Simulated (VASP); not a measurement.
In2Au: single point with r2SCAN

The system is In2Au.

```
In Au
1.0
     0.00000    3.32955    3.32955
     3.32955    0.00000    3.32955
     3.32955    3.32955    0.00000
In Au
2 1
Direct
  0.25000 0.25000 0.25000
  0.75000 0.75000 0.75000
  0.00000 0.00000 0.00000
```

```json
{
  "Program": "VASP 6.6.1",
  "Task": "single point",
  "Functional": "r2SCAN",
  "Potentials or basis": "VASP PAW PBE potentials, release 64 (In_d, Au)",
  "Cutoff": "520 eV",
  "k mesh": "9 × 9 × 9",
  "Occupations": "fermi-dirac, width 0.1 eV",
  "Spin": "no spin polarisation"
}
```

| Item | Value |
| --- | --- |
| Pressure | -2.2 GPa |

Levels at points of the mesh, in eV from the Fermi level:
| k point | band 14 | band 15 | band 16 | band 17 | band 18 | band 19 | band 20 | band 21 | band 22 | band 23 |
| --- | --- | --- | --- | --- | --- | --- | --- | --- | --- | --- |
| (0.00, 0.00, 0.00) | -5.68 | -4.89 | -4.89 | 0.16 | 2.99 | 2.99 | 2.99 | 3.64 | 3.64 | 3.64 |

Run time: 3.1 min on 1 thread of Intel Xeon 6975P-C, with other jobs on the host, peak memory 0.26 GiB.

Caveat: the PAW data sets were made with another functional, which shifts forces and pressure a little; spin-orbit coupling is left out, which moves the levels of the heavy elements.
